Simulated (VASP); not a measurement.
# InSnTe2 (R-3m) in VASP: notebook, part 2 of 2

VASP 6.6.1.

## Step 3: Single point, PBEsol (30.57 Å³/atom)

This run uses another cell than the first one, of 30.57 Å³/atom.

INCAR reads:

```
PREC = Accurate ; ENCUT = 500
EDIFF = 1E-6 ; ISMEAR = -1
SIGMA = 0.05 ; LREAL = False
LASPH = True ; NELM = 120
ALGO = Normal ; ISIF = 2
LWAVE = False ; LCHARG = True
GGA = PS ; LELF = True
LVHAR = True ; NBANDS = 28
GGA_COMPAT = False
```

KPOINTS reads:

```
Automatic mesh
0
Gamma
  7 7 7
```

POSCAR reads:

```
InSnTe2
1.0
    2.2174475499      1.2802439398      7.1798265708
   -2.2174475499      1.2802439398      7.1798265708
    0.0000000000     -2.5604878797      7.1798265708
Te Sn In
2 1 1
Direct
    0.2508772100      0.2508772100      0.2508772100
    0.7491227900      0.7491227900      0.7491227900
    0.5000000000      0.5000000000      0.5000000000
    0.0000000000      0.0000000000      0.0000000000
```

Potentials or basis: VASP PAW PBE potentials, release 64 (Te, Sn_d, In_d).

Command:

```bash
cat potpaw_PBE.64/Te/POTCAR potpaw_PBE.64/Sn_d/POTCAR potpaw_PBE.64/In_d/POTCAR > POTCAR
mpirun -np 1 vasp_std > vasp.out
```

OUTCAR:

```text
PREC = Accurate
   ENCUT = 500
   EDIFF = 1E-6
   ISMEAR = -1
   LREAL = False
   LASPH = True
   NELM = 120
   ISIF = 2
   GGA = PS

 ion  position               nearest neighbor table
   1  0.251  0.251  0.251-   4 3.12   4 3.12   4 3.12   3 3.14   3 3.14   3 3.14
   2  0.749  0.749  0.749-   4 3.12   4 3.12   4 3.12   3 3.14   3 3.14   3 3.14
   3  0.500  0.500  0.500-   1 3.14   2 3.14   1 3.14   1 3.14   2 3.14   2 3.14
   4  0.000  0.000  0.000-   2 3.12   1 3.12   2 3.12   2 3.12   1 3.12   1 3.12

  LATTYP: Found a trigonal (rhomboedric) cell.
 ALAT       =     7.6227296796
[... 935 lines left out ...]

 [... further k-points ...]
[... 5 lines left out ...]
  --------------------------------------------------------------------------------------
  -------------------------------------------------------------------------------------
  Total       -0.4360112     -0.4360112     -0.6871012      0.0000000      0.0000000      0.0000000
  in kB       -5.7121151     -5.7121151     -9.0016054      0.0000000      0.0000000      0.0000000
  external PRESSURE =      -6.8086119 kB  Pullay stress =       0.0000000 kB

 VOLUME and BASIS-vectors are now :
 -----------------------------------------------------------------------------
  energy-cutoff  :      500.00
  volume of cell :      122.30
      direct lattice vectors                 reciprocal lattice vectors
     2.217447550  1.280243940  7.179826571     0.225484477  0.130183523  0.046426377
    -2.217447550  1.280243940  7.179826571    -0.225484477  0.130183523  0.046426377
     0.000000000 -2.560487880  7.179826571     0.000000000 -0.260367046  0.046426377

 POSITION                                       TOTAL-FORCE (eV/Angst)
 -----------------------------------------------------------------------------------
      0.00000     -0.00000      5.40376         0.000000      0.000000     -0.008997
      0.00000     -0.00000     16.13572         0.000000     -0.000000      0.008997
      0.00000     -0.00000     10.76974        -0.000000     -0.000000      0.000000
      0.00000      0.00000      0.00000         0.000000     -0.000000      0.000000
 -----------------------------------------------------------------------------------
    total drift:                                0.000000      0.000000      0.000000

  FREE ENERGIE OF THE ION-ELECTRON SYSTEM (eV)
  ---------------------------------------------------
  free  energy   TOTEN  =       -15.3692065904 eV

  energy  without entropy=      -15.3508714552  energy(sigma->0) =      -15.36003902
```

OSZICAR:

```text
N       E                     dE             d eps       ncg     rms          rms(c)
DAV:   1     0.323912070486E+03    0.32391E+03   -0.16878E+04  2488   0.150E+03
DAV:   2     0.237326908732E+02   -0.30018E+03   -0.29208E+03  2516   0.405E+02
DAV:   3    -0.137471873549E+02   -0.37480E+02   -0.36810E+02  3064   0.140E+02
DAV:   4    -0.154154130686E+02   -0.16682E+01   -0.16617E+01  3008   0.306E+01
DAV:   5    -0.154892379417E+02   -0.73825E-01   -0.73809E-01  3600   0.624E+00    0.672E+00
DAV:   6    -0.153750711147E+02    0.11417E+00   -0.22474E-01  3240   0.507E+00    0.431E+00
DAV:   7    -0.153732642100E+02    0.18069E-02   -0.12881E-01  3332   0.257E+00    0.450E-01
DAV:   8    -0.153689469721E+02    0.43172E-02   -0.24737E-02  3108   0.146E+00    0.368E-01
DAV:   9    -0.153692459533E+02   -0.29898E-03   -0.18518E-03  3068   0.281E-01    0.104E-01
DAV:  10    -0.153692023111E+02    0.43642E-04   -0.27051E-04  3144   0.162E-01    0.577E-02
DAV:  11    -0.153692073137E+02   -0.50026E-05   -0.30180E-05  3000   0.301E-02    0.230E-02
DAV:  12    -0.153692065904E+02    0.72336E-06   -0.50719E-06  2612   0.111E-02
   1 F= -.15369207E+02 E0= -.15360039E+02  d E =-.183351E-01
```

stdout:

```text
POSCAR found type information on POSCAR TeSnIn
 POSCAR found :  3 types and       4 ions
 scaLAPACK will be used
 -----------------------------------------------------------------------------
|                                                                             |
|                                                                             |
|     You enforced a specific xc type in the INCAR file but a different       |
|     I HOPE YOU KNOW WHAT YOU ARE DOING!                                     |
|                                                                             |
 -----------------------------------------------------------------------------

 LDA part: xc-table for (Slater+PW92), standard interpolation
 POSCAR, INCAR and KPOINTS ok, starting setup
 FFT: planning ... GRIDC
 FFT: planning ... GRID_SOFT
 FFT: planning ... GRID
 WAVECAR not read
 entering main loop
```

It took 2.4 min on 1 thread of Intel Xeon 6975P-C (Granite Rapids), shared host; peak memory 0.49 GiB.

What came out:

```yaml
Free_energy: -15.3692 eV
Pressure: -0.7 GPa
Largest_force: 0.009 eV/Å
Band_gap_on_the_k_mesh: zero (an odd number of electrons rules out a gap without spin polarisation)
```

Forces in eV/Å, atoms in the order of the input:
```
Te   0.000  0.000 -0.009
Te   0.000  0.000  0.009
Sn   0.000  0.000  0.000
In   0.000  0.000  0.000
```

Levels at points of the mesh, in eV from the Fermi level:
```csv
k point,band 17,band 18,band 19,band 20,band 21,band 22
"(0.00, 0.00, 0.00)",-1.54,-1.32,-1.32,0.73,1.30,1.30
```

Caveat: the PAW data sets were made with another functional, which shifts forces and pressure a little; spin-orbit coupling is left out, which moves the levels of the heavy elements.

## Step 4: Single point, PBEsol (31.82 Å³/atom)

This run uses another cell than the first one, of 31.82 Å³/atom.

INCAR reads:

```
ALGO     = Normal         # electronic algorithm
EDIFF    = 1E-6           # SCF threshold, eV
ENCUT    = 500            # plane-wave cutoff, eV
GGA      = PS             # functional
GGA_COMPAT= F            
ISIF     = 2              # what is computed and relaxed
ISMEAR   = -1             # smearing method
LASPH    = T              # aspherical terms in the spheres
LCHARG   = T              # write CHGCAR
LELF     = T              # ELF
LREAL    = F              # projectors in reciprocal space
LVHAR    = T            
LWAVE    = F              # write WAVECAR
NBANDS   = 28             # bands
NELM     = 120            # most SCF steps
PREC     = Accurate       # precision mode
SIGMA    = 0.05           # smearing width, eV
```

KPOINTS reads:

```
k-points
0
Gamma
  7 7 7
```

POSCAR reads:

```
InSnTe2
1.0
    2.2472154986      1.2974304730      7.2762115831
   -2.2472154986      1.2974304730      7.2762115831
    0.0000000000     -2.5948609461      7.2762115831
Te Sn In
2 1 1
Direct
    0.2508772100      0.2508772100      0.2508772100
    0.7491227900      0.7491227900      0.7491227900
    0.5000000000      0.5000000000      0.5000000000
    0.0000000000      0.0000000000      0.0000000000
```

Command:

```bash
cat potpaw_PBE.64/Te/POTCAR potpaw_PBE.64/Sn_d/POTCAR potpaw_PBE.64/In_d/POTCAR > POTCAR
mpirun -np 1 vasp_std > vasp.out
```

Run time: 2.4 min. Hardware: 1 thread of Intel Xeon 6975P-C (Granite Rapids), shared host; peak memory 0.5 GiB.

It converged, with:

```
Free energy            : -15.3226 eV
Pressure               : -2.3 GPa
Largest force          : 0.038 eV/Å
Band gap on the k mesh : zero (an odd number of electrons rules out a gap without spin polarisation)
```

Forces in eV/Å, atoms in the order of the input:
```
Te   0.000  0.000 -0.038
Te   0.000  0.000  0.038
Sn   0.000  0.000  0.000
In   0.000  0.000  0.000
```

Stress tensor (GPa, compression positive):
```
-2.22  0.00  0.00
 0.00 -2.22  0.00
 0.00  0.00 -2.47
```

Levels at points of the mesh, in eV from the Fermi level:
| k point | band 15 | band 16 | band 17 | band 18 | band 19 | band 20 | band 21 | band 22 | band 23 | band 24 |
| --- | --- | --- | --- | --- | --- | --- | --- | --- | --- | --- |
| (0.00, 0.00, 0.00) | -1.52 | -1.52 | -1.44 | -1.23 | -1.23 | 0.77 | 1.24 | 1.35 | 1.35 | 4.48 |

Caveat: the PAW data sets were made with another functional, which shifts forces and pressure a little; spin-orbit coupling is left out, which moves the levels of the heavy elements.

## Step 5: Single point, PBEsol (33.07 Å³/atom)

This run uses another cell than the first one, of 33.07 Å³/atom.

INCAR reads:

```
ALGO     = Normal         # electronic algorithm
EDIFF    = 1E-6           # SCF threshold, eV
ENCUT    = 500            # plane-wave cutoff, eV
GGA      = PS             # functional
GGA_COMPAT= False        
ISIF     = 2              # what is computed and relaxed
ISMEAR   = -1             # smearing method
LASPH    = True           # aspherical terms in the spheres
LCHARG   = False          # write CHGCAR
LREAL    = False          # projectors in reciprocal space
LWAVE    = False          # write WAVECAR
NBANDS   = 28             # bands
NELM     = 120            # most SCF steps
PREC     = Accurate       # precision mode
SIGMA    = 0.05           # smearing width, eV
```

KPOINTS is that of step 4.

POSCAR reads:

```
InSnTe2
1.0
    2.2762150261      1.3141733580      7.3701085405
   -2.2762150261      1.3141733580      7.3701085405
    0.0000000000     -2.6283467162      7.3701085405
Te Sn In
2 1 1
Direct
    0.2508772100      0.2508772100      0.2508772100
    0.7491227900      0.7491227900      0.7491227900
    0.5000000000      0.5000000000      0.5000000000
    0.0000000000      0.0000000000      0.0000000000
```

Command:

```bash
cat potpaw_PBE.64/Te/POTCAR potpaw_PBE.64/Sn_d/POTCAR potpaw_PBE.64/In_d/POTCAR > POTCAR
mpirun -np 1 vasp_std > vasp.out
```

Wall time 2.5 min (1 thread of Intel Xeon 6975P-C (Granite Rapids), shared host); peak memory 0.57 GiB.

Results (log left out):

* Free energy: -15.2315 eV
* Pressure: -3.6 GPa
* Largest force: 0.067 eV/Å
* Band gap on the k mesh: zero (an odd number of electrons rules out a gap without spin polarisation)

Forces on the atoms (eV/Å):
```
Te   0.000  0.000 -0.067
Te   0.000  0.000  0.067
Sn   0.000  0.000  0.000
In   0.000  0.000  0.000
```

Stress tensor (GPa, compression positive):
```
-3.51  0.00  0.00
 0.00 -3.51  0.00
 0.00  0.00 -3.69
```

Levels at points of the mesh, in eV from the Fermi level:
```tsv
k point	band 15	band 16	band 17	band 18	band 19	band 20	band 21	band 22	band 23	band 24
(0.00, 0.00, 0.00)	-1.42	-1.42	-1.35	-1.15	-1.15	0.80	1.13	1.41	1.41	4.40
```

Caveat: the cell stands under tension; the PAW data sets were made with another functional, which shifts forces and pressure a little; spin-orbit coupling is left out, which moves the levels of the heavy elements.

## Step 6: Summary

| cell | gap on the mesh (eV) | pressure (GPa) | largest force (eV/Å) |
| --- | --- | --- | --- |
| a = 7.571 Å, angles 33.8°, 4 atoms | none | 0.3 | 0.01 |
| a = 7.623 Å, angles 33.8°, 4 atoms | none | -0.7 | 0.01 |
| a = 7.725 Å, angles 33.8°, 4 atoms | none | -2.3 | 0.04 |
| a = 7.825 Å, angles 33.8°, 4 atoms | none | -3.6 | 0.07 |

Alike in all rows: task single point; level PBEsol; potentials or basis VASP PAW PBE potentials, release 64 (Te, Sn_d, In_d); no spin polarisation; k mesh 7 × 7 × 7; cutoff (eV) 500; smearing fermi-dirac 0.05 eV.

Caveats: the PAW data sets were made with another functional, which shifts forces and pressure a little; spin-orbit coupling is left out, which moves the levels of the heavy elements; the cell stands under tension (at least some runs).

Total energies depend on the potentials used, so only differences within one code and one set of settings carry meaning.
